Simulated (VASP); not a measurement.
ScF3, 4 atoms in the cell. It takes space group Pm-3m (No. 221, cubic). The conventional cell has a = 4.012 Å, b = 4.012 Å, c = 4.012 Å, α = 90.00°, β = 90.00°, γ = 90.00°. Sc (site symmetry m-3m) is surrounded by 6 F at 2.01 Å. Around F (site symmetry 4/mmm) lie 2 Sc at 2.01 Å. 

- Program: VASP 6.6.1
- Task: single point
- Functional: PBE
- Potentials or basis: VASP PAW PBE potentials, release 64 (Sc_sv, F)
- Cutoff: 520 eV
- k mesh: 7 × 7 × 7
- Occupations: gaussian, width 0.011 eV
- Spin: no spin polarisation
- Further INCAR settings: ALGO = Normal; EDIFF = 1e-06

Potentials or basis: VASP PAW PBE potentials, release 64 (Sc_sv, F).

Run with:

```sh
$ cat potpaw_PBE.64/Sc_sv/POTCAR potpaw_PBE.64/F/POTCAR > POTCAR
$ mpirun -np 1 vasp_std > vasp.out
```

Hardware: 1 thread of Intel(R) Xeon(R) 6975P-C (Granite Rapids), with other jobs on the host.

**Question.** Estimate the wall time of this run.

**Answer.** Wall time 11 s on 1 thread of Intel(R) Xeon(R) 6975P-C (Granite Rapids), with other jobs on the host, peak memory 0.17 GiB. Counts: scf iterations 14, k points 20.
